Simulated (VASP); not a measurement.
Wanted: the native input for a VASP 6.6.1 run.

| Property | Result |
| --- | --- |
| Task | single point |
| Functional | PBEsol |
| Potentials or basis | VASP PAW PBE potentials, release 64 (Co, Sr_sv, Ti_sv, O) |
| Cutoff | 450 eV |
| k mesh | 2 × 4 × 2 |
| Occupations | gaussian, width 0.03 eV |
| Spin | collinear spin, ferromagnetic start |
| Starting moments | [1.0, 0.0, 0.0, 0.0, 0.0, 0.0, 0.0, 0.0, 0.0, 0.0, 0.0, 0.0, 0.0, 0.0, 0.0, 0.0, 0.0, 0.0, 0.0, 0.0, 0.0, 0.0, 0.0, 0.0, 0.0, 0.0, 0.0, 0.0, 0.0, 0.0] μB |
| Fixed moment | 1 μB |
| Dq | 0 |
| Further INCAR settings | LREAL = Auto; ALGO = Normal; EDIFF = 1e-05; ISYM = 0 |

The structure of Sr6Ti5CoO18 (a cell with a defect) lies in POSCAR:

```
Sr6Ti5CoO18                             
1.0
   11.7100917069      0.0000000000      0.0000000000
    3.9033639023      3.9033639023      0.0000000000
    0.0000000000      0.0000000000      7.8067278046
  Co              Sr              Ti              O             
     1     6     5    18
Direct
     0.0009665880972957    0.9967730571197215    0.9993544998191374
     0.0001631012730696    0.4969337166331909    0.2445243978407552
     0.0005768343295301    0.4968650706501256    0.7544643641098837
     0.3291780438085860    0.4987747461399090    0.2468152198838945
     0.3266164861650537    0.5026783802618365    0.7525467816595849
     0.6718253333155688    0.4836157847535651    0.2463941835354863
     0.6733727302962805    0.4820088499391020    0.7523651409510305
     0.0000008730506709    0.9907502013130451    0.4966356622180302
     0.3314249962452164    0.9937730088615979    0.9994967769557228
     0.3338536842667613    0.9885758400138642    0.4997684224012616
     0.6696774903091925    0.9856113476398612    0.9992255407709427
     0.6660350077825637    0.9900061123207967    0.4996328094749085
     0.0013079279219485    0.0023073236844140    0.2457700378159023
     0.0014873387713254    0.0003962322053567    0.7581258417370482
     0.3321571124784504    0.0070663178304823    0.2494140002529537
     0.3324014713115156    0.0075045941395306    0.7520411469811058
     0.6695524746435725    0.0013669747176106    0.2492243046889317
     0.6703050833137063    0.0010262854453660    0.7519542425461585
     0.1634959849083984    0.0006223818628845    0.0008465044304018
     0.1671755673299211    0.0039982742980592    0.5016729566517745
     0.5018487421131084    0.0009421770642107    0.0009199512646884
     0.5002545568220353    0.0058348650030184    0.5007878325200167
     0.8402583730634929    0.9994445064812658    0.0016373194672961
     0.8340492778224725    0.0058314923232812    0.5001396233710648
     0.8383141424961446    0.4887447102356813    0.0001752500107640
     0.8347257759799480    0.5029445075286245    0.5010564946781190
     0.1620987621294031    0.5156087199078518    0.0007456332229394
     0.1680599790069193    0.5048096283898220    0.5007630989929377
     0.5001024928808994    0.5035583715952116    0.0003890374384230
     0.5017307680669444    0.5038575216407227    0.5004749243088442
```

One way to write it, as run:

INCAR

```
PREC     = Accurate       # precision mode
ENCUT    = 450            # plane-wave cutoff, eV
EDIFF    = 1E-5           # SCF threshold, eV
ISMEAR   = 0              # smearing method
SIGMA    = 0.03           # smearing width, eV
LREAL    = Auto         
LASPH    = True           # aspherical terms in the spheres
NELM     = 120            # most SCF steps
ALGO     = Normal         # electronic algorithm
ISIF     = 2              # what is computed and relaxed
LWAVE    = False          # write WAVECAR
LCHARG   = False          # write CHGCAR
ISPIN    = 2              # spin polarisation
MAGMOM   = 1 0 0 0 0 0 0 0 0 0 0 0 0 0 0 0 0 0 0 0 0 0 0 0 0 0 0 0 0 0 # initial moments
LORBIT   = 11             # projections on sites
NUPDOWN  = 1              # fixed moment
LMAXMIX  = 4              # l up to which the mixer works
GGA      = PS             # functional
ISYM     = 0            
KPAR     = 4
```

KPOINTS

```
Automatic mesh
0
Gamma
  2 4 2
```

Potentials or basis: VASP PAW PBE potentials, release 64 (Co, Sr_sv, Ti_sv, O).

Command:

```sh
$ cat potpaw_PBE.64/Co/POTCAR potpaw_PBE.64/Sr_sv/POTCAR potpaw_PBE.64/Ti_sv/POTCAR potpaw_PBE.64/O/POTCAR > POTCAR
$ mpirun -np 8 vasp_std > vasp.out
```

It gave:

| Property | Result |
| --- | --- |
| Largest force | 0.140 eV/Å |
| Net moment | 1.00 μB per cell |
| Site moments | Co +0.72; Sr +0.00; Ti -0.01, -0.00; O +0.02, +0.04, +0.01, +0.03, +0.00, +0.05 μB |
| Valence electrons inside the program's atomic spheres | Co 8.27; Sr 7.96; Ti 10.31, 10.30, 10.34; O 5.00, 4.99, 5.04, 5.03 |

Caveat: the k mesh is coarse (spacing up to 0.40 Å⁻¹), so the values aren't converged; the PAW data sets were made with another functional, which shifts forces and pressure a little; the total moment is fixed, so each spin has its own Fermi level.

Wall time 8 min on 8 MPI ranks on AMD EPYC 9R45 96-Core Processor (Zen 5), on a shared host, peak memory 0.63 GiB a rank.
